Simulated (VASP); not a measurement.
# TePb2S (R-3m) in VASP: relaxation of cell and atoms with PBEsol

Aim: the relaxation of cell and atoms of TePb2S with PBEsol.

Everything below comes from runs of VASP 6.6.1. Logs are shortened: lines on timing, memory, paths and dates and some standing lists are left out, and cuts for length are marked.

## (1) The cell of the first run

The structure is trigonal, space group R-3m (No. 166). The conventional cell has a = 4.363 Å, b = 4.363 Å, c = 21.343 Å, α = 90.00°, β = 90.00°, γ = 120.00°. Within 4.4 Å of Te (site symmetry -3m) lie 6 Pb at 3.20 Å and 6 S at 4.36 Å and 6 Te at 4.36 Å. Within 3.9 Å of Pb (site symmetry 3m) lie 3 S at 2.98 Å and 3 Te at 3.20 Å. Within 3.9 Å of S (site symmetry -3m) lie 6 Pb at 2.98 Å.

## (2) Relaxation of cell and atoms, PBEsol

The input, INCAR:

```
SYSTEM = TePb2S
ALGO = Normal ; EDIFF = 1E-6
EDIFFG = -0.001 ; ENCUT = 600
GGA = PS ; IBRION = 2
ISIF = 3 ; ISMEAR = 0
LASPH = .TRUE. ; LCHARG = .FALSE.
LREAL = .FALSE. ; LWAVE = .FALSE.
NELM = 60 ; NSW = 80
PREC = Accurate ; SIGMA = 0.01
```

The input, KPOINTS:

```
k-points
0
G
  9 9 9
  0 0 0
```

The input, POSCAR:

```
TePb2S
1.0
    2.1813609468      1.2594091665      7.1144502063
   -2.1813609468      1.2594091665      7.1144502063
    0.0000000000     -2.5188188230      7.1144501195
Te Pb S
1 2 1
Direct
    0.5000000000      0.5000000000      0.5000000000
    0.7412310553      0.7412310553      0.7412310553
    0.2587689447      0.2587689447      0.2587689447
    1.0000000000      0.0000000000      0.0000000000
```

Potentials or basis: VASP PAW PBE potentials, release 64 (Te, Pb_d, S).

Started as:

```console
cat potpaw_PBE.64/Te/POTCAR potpaw_PBE.64/Pb_d/POTCAR potpaw_PBE.64/S/POTCAR > POTCAR
mpirun -np 1 vasp_std > vasp.out
```

OUTCAR:

```text
SYSTEM = TePb2S
   EDIFF = 1E-6
   EDIFFG = -0.001
   ENCUT = 600
   GGA = PS
   IBRION = 2
   ISIF = 3
   ISMEAR = 0
   LASPH = .TRUE.
   LREAL = .FALSE.
   NELM = 60
   NSW = 80
   PREC = Accurate

 ion  position               nearest neighbor table
   1  0.500  0.500  0.500-   3 3.20   2 3.20   3 3.20   3 3.20   2 3.20   2 3.20
   2  0.741  0.741  0.741-   4 2.98   4 2.98   4 2.98   1 3.20   1 3.20   1 3.20   3 4.06   3 4.06
                             3 4.06
   3  0.259  0.259  0.259-   4 2.98   4 2.98   4 2.98   1 3.20   1 3.20   1 3.20   2 4.06   2 4.06
                             2 4.06
   4  0.000  0.000  0.000-   2 2.98   3 2.98   2 2.98   2 2.98   3 2.98   3 2.98

  LATTYP: Found a trigonal (rhomboedric) cell.
 ALAT       =     7.5471748865
 COS(alpha) =     0.8329231666

  Lattice vectors:

 A1 = (   2.1813609468,   1.2594091665,   7.1144502063)
 A2 = (  -2.1813609468,   1.2594091665,   7.1144502063)
 A3 = (   0.0000000000,  -2.5188188230,   7.1144501195)

Analysis of symmetry for initial positions (statically):
=====================================================================
 Subroutine PRICEL returns:
 Original cell was already a primitive cell.

 Routine SETGRP: Setting up the symmetry group for a
 trigonal (rhombohedral) supercell.

 Subroutine GETGRP returns: Found 12 space group operations
 (whereof 12 operations were pure point group operations)
 out of a pool of 12 trial point group operations.

The static configuration has the point symmetry D_3d.

Analysis of symmetry for dynamics (positions and initial velocities):
=====================================================================
 Subroutine PRICEL returns:
 Original cell was already a primitive cell.

 Routine SETGRP: Setting up the symmetry group for a
 trigonal (rhombohedral) supercell.

 Subroutine GETGRP returns: Found 12 space group operations
 (whereof 12 operations were pure point group operations)
 out of a pool of 12 trial point group operations.

The dynamic configuration has the point symmetry D_3d.

 Subroutine INISYM returns: Found 12 space group operations
 (whereof 12 operations are pure point group operations),
 and found     1 'primitive' translations

----------------------------------------------------------------------------------------

                                     Primitive cell

  volume of cell :     117.2700

  direct lattice vectors                    reciprocal lattice vectors
     2.181360947  1.259409167  7.114450206     0.229214702  0.132337169  0.046853003
    -2.181360947  1.259409167  7.114450206    -0.229214702  0.132337169  0.046853003
     0.000000000 -2.518818823  7.114450119     0.000000000 -0.264674341  0.046852994

  length of vectors
     7.547174886  7.547174886  7.547174886     0.268789341  0.268789341  0.268789341

  position of ions in fractional coordinates (direct lattice)
     0.500000000  0.500000000  0.500000000
     0.741231055  0.741231055  0.741231055
     0.258768945  0.258768945  0.258768945
     0.000000000  0.000000000  0.000000000

  ion indices of the primitive-cell ions
   primitive index   ion index
                 1           1
                 2           2
                 3           3
                 4           4

----------------------------------------------------------------------------------------

 KPOINTS: k-points

Automatic generation of k-mesh.
 Grid dimensions read from file:
 generate k-points for:    9    9    9

 Generating k-lattice:

  Cartesian coordinates                     Fractional coordinates (reciprocal lattice)
     0.025468300  0.014704130  0.005205889     0.111111111  0.000000000  0.000000000
    -0.025468300  0.014704130  0.005205889     0.000000000  0.111111111  0.000000000
     0.000000000 -0.029408260  0.005205888    -0.000000000 -0.000000000  0.111111111

  Length of vectors
     0.029865482  0.029865482  0.029865482

  Shift w.r.t. Gamma in fractional coordinates (k-lattice)
     0.000000000  0.000000000  0.000000000

 Subroutine IBZKPT returns following result:
 ===========================================

 Found     85 irreducible k-points:

 Following reciprocal coordinates:
            Coordinates               Weight
  0.000000  0.000000  0.000000      1.000000
  0.111111 -0.000000 -0.000000      6.000000
  0.222222  0.000000 -0.000000      6.000000
  0.333333 -0.000000 -0.000000      6.000000
  0.444444  0.000000 -0.000000      6.000000
  0.111111  0.111111  0.000000      6.000000
[... 16 lines left out ...]
 -0.333333  0.333333  0.000000      6.000000
  0.444444  0.444444 -0.000000      6.000000
 [... further k-points ...]
   k-points           NKPTS =     85   k-points in BZ     NKDIM =     85   number of bands    NBANDS=     24
   number of dos      NEDOS =    301   number of ions     NIONS =      4
   total plane-waves  NPLWV = 216000
   dimension x,y,z NGX =    60 NGY =   60 NGZ =   60
   dimension x,y,z NGXF=   120 NGYF=  120 NGZF=  120
   ions per type =               1   2   1
   NGX,Y,Z   is equivalent  to a cutoff of  13.22, 13.22, 13.22 a.u.
   NGXF,Y,Z  is equivalent  to a cutoff of  26.43, 26.43, 26.43 a.u.
 SYSTEM =  TePb2S
   PREC   = accura    normal or accurate (medium, high low for compatibility)
   ISTART =      0    job   : 0-new  1-cont  2-samecut
   ICHARG =      2    charge: 1-file 2-atom 10-const
   ISPIN  =      1    spin polarized calculation?
   LNONCOLLINEAR =      F non collinear calculations
   LSORBIT =      F    spin-orbit coupling
   LASPH  =      T    aspherical Exc in radial PAW
   ENCUT  =  600.0 eV  44.10 Ry    6.64 a.u.  15.07 15.07 15.07*2*pi/ulx,y,z
   NELM   =     60;   NELMIN=  2; NELMDL= -5     # of ELM steps
   EDIFF  = 0.1E-05   stopping-criterion for ELM
   LREAL  =      F    real-space projection
   EDIFFG = -.1E-02   stopping-criterion for IOM
   NSW    =     80    number of steps for IOM
   IBRION =      2    ionic relax: 0-MD 1-quasi-New 2-CG
   NFREE  =      1    steps in history (QN), initial steepest desc. (CG)
   ISIF   =      3    stress and relaxation
   ISYM   =      2    0-nonsym 1-usesym 2-fastsym
   POTIM  = 0.5000    time-step for ionic-motion
   TEBEG  =    0.0;   TEEND  =   0.0 temperature during run
   PSTRESS=    0.0 pullay stress
   NELECT =      40.0000    total number of electrons
   NUPDOWN=      -1.0000    fix difference up-down
   EMIN   =  10.00;   EMAX   =-10.00  energy-range for DOS
   EFERMI =   0.00;   METHOD = LEGACY
   ISMEAR =     0;   SIGMA  =   0.01  broadening in eV -4-tet -1-fermi 0-gaus
   EFERMI_NEDOS =   21; number of points for ismear=-14 and -15
   IALGO  =     38    algorithm
   IMIX   =      4    mixing-type and parameters
     AMIX     =   0.40;   BMIX     =  1.00
     AMIX_MAG =   1.60;   BMIX_MAG =  1.00
  volume/ion in A,a.u.               =      29.32       197.84
  Fermi-wavevector in a.u.,A,eV,Ry     =   1.143841  2.161547 17.801498  1.308373
  Thomas-Fermi vector in A             =   2.280535
   LORBIT       =      0    0 simple, 1 ext, 2 COOP (PROOUT), +10 PAW based schemes
   GGA     = PS    functional components
   LHFCALC =     F    Hartree Fock is set to
   AEXX    =    0.0000 exact exchange contribution
   IVDW    =     0    specifies the selected vdW correction
   LEPSILON=     F    determine dielectric tensor
   LRPA    =     F    only Hartree local field effects (RPA)
 conjugate gradient relaxation of ions
 non-spin polarized calculation
 Gauss-broadening in eV      SIGMA  =   0.01
  energy-cutoff  :      600.00
  volume of cell :      117.27
 maximum number of plane-waves:      3935
   NGX = 31   NGY = 31   NGZ = 31

--------------------------------------- Ionic step        1  -------------------------------------------

 number of electron      40.0000000 magnetization

 Free energy of the ion-electron system (eV)
  ---------------------------------------------------
  ext. energy  EPLUGINS =         0.00000000
  ---------------------------------------------------
  free energy    TOTEN  =       -17.63942444 eV

  energy without entropy =      -17.63942444  energy(sigma->0) =      -17.63942444

------------------------ aborting loop because EDIFF is reached ----------------------------------------

  FORCE on cell =-STRESS in cart. coord.  units (eV):
  Direction    XX          YY          ZZ          XY          YZ          ZX
  --------------------------------------------------------------------------------------
  -------------------------------------------------------------------------------------
  Total        0.0055011      0.0055011      0.0049328      0.0000000      0.0000000      0.0000000
  in kB        0.0751579      0.0751579      0.0673937      0.0000000      0.0000000      0.0000000
  external PRESSURE =       0.0725698 kB  Pullay stress =       0.0000000 kB

 VOLUME and BASIS-vectors are now :
 -----------------------------------------------------------------------------
  energy-cutoff  :      600.00
  volume of cell :      117.27
      direct lattice vectors                 reciprocal lattice vectors
     2.181360947  1.259409167  7.114450206     0.229214702  0.132337169  0.046853003
    -2.181360947  1.259409167  7.114450206    -0.229214702  0.132337169  0.046853003
     0.000000000 -2.518818823  7.114450119     0.000000000 -0.264674341  0.046852994

 POSITION                                       TOTAL-FORCE (eV/Angst)
 -----------------------------------------------------------------------------------
      0.00000     -0.00000     10.67168         0.000000      0.000000     -0.000000
      0.00000     -0.00000     15.82035         0.000000      0.000000     -0.003073
      0.00000     -0.00000      5.52300         0.000000     -0.000000      0.003073
      0.00000      0.00000      0.00000         0.000000      0.000000     -0.000000
 -----------------------------------------------------------------------------------
    total drift:                               -0.000000     -0.000000      0.000000

  FREE ENERGIE OF THE ION-ELECTRON SYSTEM (eV)
  ---------------------------------------------------
  free  energy   TOTEN  =       -17.6394244390 eV

  energy  without entropy=      -17.6394244390  energy(sigma->0) =      -17.63942444

--------------------------------------- Ionic step        2  -------------------------------------------

 number of electron      40.0000000 magnetization

 Free energy of the ion-electron system (eV)
  ---------------------------------------------------
  ext. energy  EPLUGINS =         0.00000000
  ---------------------------------------------------
  free energy    TOTEN  =       -17.63942931 eV

  energy without entropy =      -17.63942931  energy(sigma->0) =      -17.63942931

 E-fermi :   5.8945     XC(G=0):  -9.7522

 val. band max:        5.7824931834   @ k =   0.0000   0.0000   0.0000
 cond. band min:       6.3176059436   @ k =   0.0000   0.0000   0.0000
 fundamental gap:      0.5351127602
 Fermi energy:         5.8945322158

 k-point     1 :       0.0000    0.0000    0.0000
  band No.  band energies     occupation
      1     -10.9464      2.00000
      2     -10.9464      2.00000
      3     -10.9279      2.00000
      4     -10.9279      2.00000
      5     -10.9224      2.00000
      6     -10.9198      2.00000
[... 16 lines left out ...]
     23       7.2705      0.00000
     24      10.3999      0.00000

 k-point     2 :       0.1111   -0.0000   -0.0000
  band No.  band energies     occupation
      1     -10.9543      2.00000
      2     -10.9430      2.00000
      3     -10.9305      2.00000
      4     -10.9275      2.00000
      5     -10.9207      2.00000
      6     -10.9180      2.00000
[... 16 lines left out ...]
     23       8.5512      0.00000
     24       9.2372      0.00000
[... 565 lines left out ...]
     23       8.7701      0.00000
     24      10.1437      0.00000

 k-point    24 :       0.4444    0.4444   -0.0000
  band No.  band energies     occupation
      1     -11.0320      2.00000
      2     -10.9503      2.00000
      3     -10.9423      2.00000
      4     -10.9400      2.00000
      5     -10.9183      2.00000
      6     -10.9019      2.00000
[... 16 lines left out ...]
     23       7.4386      0.00000
     24       9.2596      0.00000

 [... further k-points ...]
[... 5 lines left out ...]
  --------------------------------------------------------------------------------------
  -------------------------------------------------------------------------------------
  Total        0.0013727      0.0013727      0.0000361      0.0000000      0.0000000      0.0000000
  in kB        0.0187511      0.0187511      0.0004927      0.0000000      0.0000000      0.0000000
  external PRESSURE =       0.0126650 kB  Pullay stress =       0.0000000 kB

 VOLUME and BASIS-vectors are now :
 -----------------------------------------------------------------------------
  energy-cutoff  :      600.00
  volume of cell :      117.29
      direct lattice vectors                 reciprocal lattice vectors
     2.181505674  1.259492725  7.114873467     0.229199496  0.132328389  0.046850216
    -2.181505674  1.259492725  7.114873467    -0.229199496  0.132328389  0.046850216
     0.000000000 -2.518985939  7.114873381     0.000000000 -0.264656782  0.046850207

 POSITION                                       TOTAL-FORCE (eV/Angst)
 -----------------------------------------------------------------------------------
      0.00000     -0.00000     10.67231        -0.000000      0.000000      0.000000
      0.00000     -0.00000     15.82115        -0.000000      0.000000     -0.000685
      0.00000     -0.00000      5.52347        -0.000000     -0.000000      0.000685
      0.00000     -0.00000     21.34462         0.000000      0.000000      0.000000
 -----------------------------------------------------------------------------------
    total drift:                               -0.000000     -0.000000      0.000000

  FREE ENERGIE OF THE ION-ELECTRON SYSTEM (eV)
  ---------------------------------------------------
  free  energy   TOTEN  =       -17.6394293092 eV

  energy  without entropy=      -17.6394293092  energy(sigma->0) =      -17.63942931

 reached required accuracy - stopping structural energy minimisation
```

Run time: 5.6 min. Hardware: 1 thread of Intel Xeon 6975P-C (Granite Rapids), shared host; peak memory 0.73 GiB.

Results:

```
Free energy                           : -17.6394 eV
Relaxed volume                        : 29.32 Å³/atom
Relaxed cell                          : a = 7.548 Å, b = 7.548 Å, c = 7.548 Å, α = 33.60°, β = 33.60°, γ = 33.60°
Space group after relaxing (to 0.1 Å) : R-3m (No. 166)
Energy gained by relaxing             : 0.0 meV/atom
Ionic steps                           : 2
Pressure after relaxing               : 0.0 GPa
Band gap on the k mesh                : 0.54 eV
```

Final structure:
```xyz
4
Lattice="2.1815 1.2595 7.1149 -2.1815 1.2595 7.1149 0.0000 -2.5190 7.1149" Properties=species:S:1:pos:R:3 pbc="T T T"
Te    0.0000    0.0000   10.6723
Pb    0.0000    0.0000   15.8211
Pb    0.0000    0.0000    5.5235
S     0.0000    0.0000   21.3446
```

Levels at points of the mesh, in eV from the valence-band top:
```csv
k point,band 18,band 19,band 20,band 21,band 22,band 23
"(0.00, 0.00, 0.00)",-0.80,-0.80,0.00,0.54,1.49,1.49
```

Caveat: the PAW data sets were made with another functional, which shifts forces and pressure a little; spin-orbit coupling is left out, which moves the levels of the heavy elements. A k mesh can miss the band edges.
